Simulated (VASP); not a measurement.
Set up this calculation in VASP 6.6.1, as the native input.

```yaml
Task: single point
Functional: PBEsol
Potentials_or_basis: VASP PAW PBE potentials, release 64 (S, Rb_sv)
Cutoff: 520 eV
k_mesh: 2 × 2 × 2
Occupations: gaussian, width 0.1 eV
Spin: no spin polarisation
Dipole_correction: no
Further_INCAR_settings: ALGO = Normal; EDIFF = 1e-06; NBANDS = 42
```

The structure of RbS2 (a cell with a defect) lies in POSCAR:

```
RbS2
1.0
    3.7749914900      5.2130356300      0.0000000000
    3.7749914900     -5.2130356300      0.0000000000
    0.0000000000      0.0000000000     -7.8072431400
S Rb
6 3
Direct
    0.0734707861      0.3666496762      0.1310703384
    0.9385240418      0.6203978831      0.6722570190
    0.6337765443      0.9267565100      0.1309276503
    0.3794546549      0.0616356110      0.6719296307
    0.7935945761      0.2067743015      0.0028928265
    0.1883154769      0.8114949889      0.5240999834
    0.4320340612      0.5678969347      0.7968891052
    0.1176280981      0.8827945545      0.0480763815
    0.8709058300      0.1289899340      0.5066946077
```

These files were run (other wordings do the same):

INCAR

```
PREC = Accurate
ENCUT = 520
EDIFF = 1E-6
ISMEAR = 0
SIGMA = 0.1
LREAL = False
LASPH = True
NELM = 100
ALGO = Normal
ISIF = 2
LWAVE = False
LCHARG = False
GGA = PS
NBANDS = 42
```

KPOINTS

```
regular mesh
0
Gamma
  2 2 2
```

Potentials or basis: VASP PAW PBE potentials, release 64 (S, Rb_sv).

Run with:

```console
$ cat potpaw_PBE.64/S/POTCAR potpaw_PBE.64/Rb_sv/POTCAR > POTCAR
$ mpirun -np 1 vasp_std > vasp.out
```

It gave:

```
Pressure               : -0.2 GPa
Largest force          : 0.101 eV/Å
Band gap on the k mesh : none (metal or under the smearing width)
```

Caveat: the k mesh is coarse (spacing up to 0.51 Å⁻¹), so the values aren't converged; the PAW data sets were made with another functional, which shifts forces and pressure a little.

Wall time 95 s on 1 thread of Intel(R) Xeon(R) Platinum 8488C (Sapphire Rapids), on a shared host, peak memory 0.37 GiB.
